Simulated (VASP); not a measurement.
# Ca3Mg (Fm-3m) in VASP: single point with PBEsol

Aim: the single point of Ca3Mg with PBEsol.

All numbers are computed with VASP 6.6.1; they aren't measurements. Logs are shortened: lines on timing, memory, paths and dates and some standing lists are left out, and cuts for length are marked.

## 1. The cell of the first run

The structure is cubic, space group Fm-3m (No. 225). The conventional cell has a = 8.320 Å, b = 8.320 Å, c = 8.320 Å, α = 90.00°, β = 90.00°, γ = 90.00°. Ca (site symmetry m-3m) has 8 Ca at 3.60 Å and 6 Mg at 4.16 Å within 4.7 Å. Within 4.7 Å of Ca (site symmetry -43m) lie 10 Ca at 3.60 to 4.16 Å and 4 Mg at 3.60 Å. Within 4.7 Å of Mg (site symmetry m-3m) lie 14 Ca at 3.60 to 4.16 Å.

## 2. Single point, PBEsol

The input, INCAR:

```
  PREC = Accurate
  ENCUT = 600
  EDIFF = 1E-6
  ISMEAR = 0
  SIGMA = 0.05
  LREAL = False
  LASPH = True
  NELM = 120
  ALGO = Normal
  ISIF = 2
  LWAVE = False
  LCHARG = False
  GGA = PS
  NBANDS = 24
  GGA_COMPAT = False
```

The input, KPOINTS:

```
regular mesh
0
Gamma
  8 8 8
```

The input, POSCAR:

```
Ca3Mg
1.0
    0.0000000000      4.1599250000      4.1599250000
    4.1599250000      0.0000000000      4.1599250000
    4.1599250000      4.1599250000      0.0000000000
Ca Mg
3 1
Direct
    0.5000000000      0.5000000000      0.5000000000
    0.2500000000      0.2500000000      0.2500000000
    0.7500000000      0.7500000000      0.7500000000
    0.0000000000      0.0000000000      0.0000000000
```

Potentials or basis: VASP PAW PBE potentials, release 64 (Ca_sv, Mg).

Run with:

```console
cat potpaw_PBE.64/Ca_sv/POTCAR potpaw_PBE.64/Mg/POTCAR > POTCAR
mpirun -np 1 vasp_std > vasp.out
```

OUTCAR:

```text
PREC = Accurate
   ENCUT = 600
   EDIFF = 1E-6
   ISMEAR = 0
   LREAL = False
   LASPH = True
   NELM = 120
   ISIF = 2
   GGA = PS

 ion  position               nearest neighbor table
   1  0.500  0.500  0.500-
   2  0.250  0.250  0.250-
   3  0.750  0.750  0.750-
   4  0.000  0.000  0.000-

  LATTYP: Found a face centered cubic cell.
 ALAT       =     8.3198500000

  Lattice vectors:

 A1 = (   0.0000000000,   4.1599250000,   4.1599250000)
 A2 = (   4.1599250000,   0.0000000000,   4.1599250000)
 A3 = (   4.1599250000,   4.1599250000,   0.0000000000)

Analysis of symmetry for initial positions (statically):
=====================================================================
 Subroutine PRICEL returns:
 Original cell was already a primitive cell.

 Routine SETGRP: Setting up the symmetry group for a
 face centered cubic supercell.

 Subroutine GETGRP returns: Found 48 space group operations
 (whereof 48 operations were pure point group operations)
 out of a pool of 48 trial point group operations.

The static configuration has the point symmetry O_h .

Analysis of symmetry for dynamics (positions and initial velocities):
=====================================================================
 Subroutine PRICEL returns:
 Original cell was already a primitive cell.

 Routine SETGRP: Setting up the symmetry group for a
 face centered cubic supercell.

 Subroutine GETGRP returns: Found 48 space group operations
 (whereof 48 operations were pure point group operations)
 out of a pool of 48 trial point group operations.

The dynamic configuration has the point symmetry O_h .

 Subroutine INISYM returns: Found 48 space group operations
 (whereof 48 operations are pure point group operations),
 and found     1 'primitive' translations

----------------------------------------------------------------------------------------

                                     Primitive cell

  volume of cell :     143.9748

  direct lattice vectors                    reciprocal lattice vectors
     0.000000000  4.159925000  4.159925000    -0.120194475  0.120194475  0.120194475
     4.159925000  0.000000000  4.159925000     0.120194475 -0.120194475  0.120194475
     4.159925000  4.159925000  0.000000000     0.120194475  0.120194475 -0.120194475

  length of vectors
     5.883022353  5.883022353  5.883022353     0.208182937  0.208182937  0.208182937

  position of ions in fractional coordinates (direct lattice)
     0.500000000  0.500000000  0.500000000
     0.250000000  0.250000000  0.250000000
     0.750000000  0.750000000  0.750000000
     0.000000000  0.000000000  0.000000000

  ion indices of the primitive-cell ions
   primitive index   ion index
                 1           1
                 2           2
                 3           3
                 4           4

----------------------------------------------------------------------------------------

 KPOINTS: regular mesh

Automatic generation of k-mesh.
 Grid dimensions read from file:
 generate k-points for:    8    8    8

 Generating k-lattice:

  Cartesian coordinates                     Fractional coordinates (reciprocal lattice)
    -0.015024309  0.015024309  0.015024309     0.125000000  0.000000000  0.000000000
     0.015024309 -0.015024309  0.015024309     0.000000000  0.125000000  0.000000000
     0.015024309  0.015024309 -0.015024309     0.000000000  0.000000000  0.125000000

  Length of vectors
     0.026022867  0.026022867  0.026022867

  Shift w.r.t. Gamma in fractional coordinates (k-lattice)
     0.000000000  0.000000000  0.000000000

 Subroutine IBZKPT returns following result:
 ===========================================

 Found     29 irreducible k-points:

 Following reciprocal coordinates:
            Coordinates               Weight
  0.000000  0.000000  0.000000      1.000000
  0.125000  0.000000  0.000000      8.000000
  0.250000  0.000000  0.000000      8.000000
  0.375000  0.000000  0.000000      8.000000
  0.500000  0.000000  0.000000      4.000000
  0.125000  0.125000  0.000000      6.000000
[... 16 lines left out ...]
  0.500000  0.250000  0.125000     48.000000
 -0.375000  0.250000  0.125000     24.000000
 [... further k-points ...]
   k-points           NKPTS =     29   k-points in BZ     NKDIM =     29   number of bands    NBANDS=     24
   number of dos      NEDOS =    301   number of ions     NIONS =      4
   total plane-waves  NPLWV = 110592
   dimension x,y,z NGX =    48 NGY =   48 NGZ =   48
   dimension x,y,z NGXF=    96 NGYF=   96 NGZF=   96
   ions per type =               3   1
   NGX,Y,Z   is equivalent  to a cutoff of  13.56, 13.56, 13.56 a.u.
   NGXF,Y,Z  is equivalent  to a cutoff of  27.13, 27.13, 27.13 a.u.
 SYSTEM =  unknown system
   PREC   = accura    normal or accurate (medium, high low for compatibility)
   ISTART =      0    job   : 0-new  1-cont  2-samecut
   ICHARG =      2    charge: 1-file 2-atom 10-const
   ISPIN  =      1    spin polarized calculation?
   LNONCOLLINEAR =      F non collinear calculations
   LSORBIT =      F    spin-orbit coupling
   LASPH  =      T    aspherical Exc in radial PAW
   ENCUT  =  600.0 eV  44.10 Ry    6.64 a.u.  11.75 11.75 11.75*2*pi/ulx,y,z
   NELM   =    120;   NELMIN=  2; NELMDL= -5     # of ELM steps
   EDIFF  = 0.1E-05   stopping-criterion for ELM
   LREAL  =      F    real-space projection
   EDIFFG = 0.1E-04   stopping-criterion for IOM
   NSW    =      0    number of steps for IOM
   IBRION =     -1    ionic relax: 0-MD 1-quasi-New 2-CG
   NFREE  =      0    steps in history (QN), initial steepest desc. (CG)
   ISIF   =      2    stress and relaxation
   ISYM   =      2    0-nonsym 1-usesym 2-fastsym
   POTIM  = 0.5000    time-step for ionic-motion
   TEBEG  =    0.0;   TEEND  =   0.0 temperature during run
   PSTRESS=    0.0 pullay stress
   NELECT =      32.0000    total number of electrons
   NUPDOWN=      -1.0000    fix difference up-down
   EMIN   =  10.00;   EMAX   =-10.00  energy-range for DOS
   EFERMI =   0.00;   METHOD = LEGACY
   ISMEAR =     0;   SIGMA  =   0.05  broadening in eV -4-tet -1-fermi 0-gaus
   EFERMI_NEDOS =   21; number of points for ismear=-14 and -15
   IALGO  =     38    algorithm
   IMIX   =      4    mixing-type and parameters
     AMIX     =   0.40;   BMIX     =  1.00
     AMIX_MAG =   1.60;   BMIX_MAG =  1.00
  volume/ion in A,a.u.               =      35.99       242.90
  Fermi-wavevector in a.u.,A,eV,Ry     =   0.991660  1.873965 13.379819  0.983389
  Thomas-Fermi vector in A             =   2.123417
   LORBIT       =      0    0 simple, 1 ext, 2 COOP (PROOUT), +10 PAW based schemes
   GGA     = PS    functional components
   LHFCALC =     F    Hartree Fock is set to
   AEXX    =    0.0000 exact exchange contribution
   IVDW    =     0    specifies the selected vdW correction
   LEPSILON=     F    determine dielectric tensor
   LRPA    =     F    only Hartree local field effects (RPA)
 non-spin polarized calculation
 Gauss-broadening in eV      SIGMA  =   0.05
  energy-cutoff  :      600.00
  volume of cell :      143.97
 maximum number of plane-waves:      4909
   NGX = 23   NGY = 23   NGZ = 23

 number of electron      32.0000003 magnetization

 Free energy of the ion-electron system (eV)
  ---------------------------------------------------
  ext. energy  EPLUGINS =         0.00000000
  ---------------------------------------------------
  free energy    TOTEN  =        -8.11756236 eV

  energy without entropy =       -8.10650762  energy(sigma->0) =       -8.11203499

 E-fermi :   1.9937     XC(G=0):  -8.0616

 val. band max:        1.9784182201   @ k =   0.3750   0.2500   0.0000
 cond. band min:       2.0134273923   @ k =   0.2500   0.0000   0.0000
 fundamental gap:      0.0350091722
 Fermi energy:         1.9937189253

 k-point     1 :       0.0000    0.0000    0.0000
  band No.  band energies     occupation
      1     -39.6967      2.00000
      2     -39.5628      2.00000
      3     -39.5595      2.00000
      4     -20.8008      2.00000
      5     -20.8008      2.00000
      6     -20.8008      2.00000
[... 16 lines left out ...]
     23       5.3423      0.00000
     24       5.3423      0.00000

 k-point     2 :       0.1250    0.0000    0.0000
  band No.  band energies     occupation
      1     -39.6964      2.00000
      2     -39.5628      2.00000
      3     -39.5597      2.00000
      4     -20.8025      2.00000
      5     -20.8025      2.00000
      6     -20.8017      2.00000
[... 16 lines left out ...]
     23       5.1551      0.00000
     24       5.2028      0.00000

 k-point     3 :       0.2500    0.0000    0.0000
  band No.  band energies     occupation
      1     -39.6957      2.00000
      2     -39.5629      2.00000
      3     -39.5604      2.00000
      4     -20.8064      2.00000
      5     -20.8064      2.00000
      6     -20.8024      2.00000
[... 16 lines left out ...]
     23       4.8959      0.00000
     24       4.8959      0.00000

 k-point     4 :       0.3750    0.0000    0.0000
  band No.  band energies     occupation
      1     -39.6949      2.00000
      2     -39.5628      2.00000
      3     -39.5612      2.00000
      4     -20.8101      2.00000
      5     -20.8101      2.00000
      6     -20.8013      2.00000
[... 16 lines left out ...]
     23       4.5632      0.00000
     24       4.5632      0.00000

 k-point     5 :       0.5000    0.0000    0.0000
  band No.  band energies     occupation
      1     -39.6946      2.00000
      2     -39.5625      2.00000
      3     -39.5618      2.00000
      4     -20.8115      2.00000
      5     -20.8115      2.00000
      6     -20.8003      2.00000
[... 16 lines left out ...]
     23       4.3984      0.00000
     24       4.3984      0.00000

 k-point     6 :       0.1250    0.1250    0.0000
  band No.  band energies     occupation
      1     -39.6963      2.00000
      2     -39.5629      2.00000
      3     -39.5598      2.00000
      4     -20.8047      2.00000
      5     -20.8047      2.00000
      6     -20.7987      2.00000
[... 16 lines left out ...]
     23       5.0859      0.00000
     24       5.0868      0.00000
[... 379 lines left out ...]
 k-point    21 :       0.5000    0.5000    0.0000
  band No.  band energies     occupation
      1     -39.6940      2.00000
      2     -39.5635      2.00000
      3     -39.5615      2.00000
      4     -20.8252      2.00000
      5     -20.8252      2.00000
      6     -20.7806      2.00000
[... 16 lines left out ...]
     23       4.3463      0.00000
     24       4.3463      0.00000

 k-point    22 :       0.3750    0.2500    0.1250
  band No.  band energies     occupation
      1     -39.6951      2.00000
      2     -39.5631      2.00000
      3     -39.5608      2.00000
      4     -20.8127      2.00000
      5     -20.8115      2.00000
      6     -20.7974      2.00000
[... 16 lines left out ...]
     23       4.6826      0.00000
     24       5.0006      0.00000

 k-point    23 :       0.5000    0.2500    0.1250
  band No.  band energies     occupation
      1     -39.6945      2.00000
      2     -39.5629      2.00000
      3     -39.5616      2.00000
      4     -20.8165      2.00000
      5     -20.8102      2.00000
      6     -20.8001      2.00000
[... 16 lines left out ...]
     23       4.3372      0.00000
     24       4.6394      0.00000

 k-point    24 :      -0.3750    0.2500    0.1250
  band No.  band energies     occupation
      1     -39.6943      2.00000
      2     -39.5625      2.00000
      3     -39.5622      2.00000
      4     -20.8180      2.00000
      5     -20.8076      2.00000
      6     -20.8029      2.00000
[... 16 lines left out ...]
     23       4.1661      0.00000
     24       4.3880      0.00000

 [... further k-points ...]

------------------------ aborting loop because EDIFF is reached ----------------------------------------

  FORCE on cell =-STRESS in cart. coord.  units (eV):
  Direction    XX          YY          ZZ          XY          YZ          ZX
  --------------------------------------------------------------------------------------
  -------------------------------------------------------------------------------------
  Total       -0.6013198     -0.6013198     -0.6013198      0.0000000     -0.0000000      0.0000000
  in kB       -6.6915936     -6.6915936     -6.6915936      0.0000000     -0.0000000      0.0000000
  external PRESSURE =      -6.6915936 kB  Pullay stress =       0.0000000 kB

 VOLUME and BASIS-vectors are now :
 -----------------------------------------------------------------------------
  energy-cutoff  :      600.00
  volume of cell :      143.97
      direct lattice vectors                 reciprocal lattice vectors
     0.000000000  4.159925000  4.159925000    -0.120194475  0.120194475  0.120194475
     4.159925000  0.000000000  4.159925000     0.120194475 -0.120194475  0.120194475
     4.159925000  4.159925000  0.000000000     0.120194475  0.120194475 -0.120194475

 POSITION                                       TOTAL-FORCE (eV/Angst)
 -----------------------------------------------------------------------------------
      4.15993      4.15993      4.15993         0.000000      0.000000      0.000000
      2.07996      2.07996      2.07996         0.000000      0.000000      0.000000
      6.23989      6.23989      6.23989        -0.000000     -0.000000     -0.000000
      0.00000      0.00000      0.00000         0.000000      0.000000      0.000000
 -----------------------------------------------------------------------------------
    total drift:                               -0.000000     -0.000000     -0.000000

  FREE ENERGIE OF THE ION-ELECTRON SYSTEM (eV)
  ---------------------------------------------------
  free  energy   TOTEN  =        -8.1175623576 eV

  energy  without entropy=       -8.1065076199  energy(sigma->0) =       -8.11203499
```

Run time: 2 min. Hardware: 1 thread of AMD EPYC 7R43 (Zen 3), shared host; peak memory 0.34 GiB.

What came out:

```
Free energy            : -8.1176 eV
Pressure               : -0.7 GPa
Band gap on the k mesh : zero (bands 16 and 17 overlap by 0.20 eV)
```

Levels at points of the mesh, in eV from the Fermi level:
| k point | band 12 | band 13 | band 14 | band 15 | band 16 | band 17 | band 18 | band 19 | band 20 | band 21 |
| --- | --- | --- | --- | --- | --- | --- | --- | --- | --- | --- |
| (0.00, 0.00, 0.00) | -22.60 | -4.50 | 0.14 | 0.14 | 0.14 | 0.45 | 0.45 | 1.00 | 1.00 | 1.00 |
| (0.50, 0.00, 0.00) | -22.60 | -3.01 | -2.57 | -0.05 | -0.05 | 0.86 | 0.86 | 0.96 | 1.27 | 1.38 |
| (0.50, 0.50, 0.00) | -22.61 | -2.58 | -2.10 | -0.91 | -0.44 | -0.04 | -0.04 | 1.63 | 1.65 | 1.65 |

Caveat: the PAW data sets were made with another functional, which shifts forces and pressure a little.
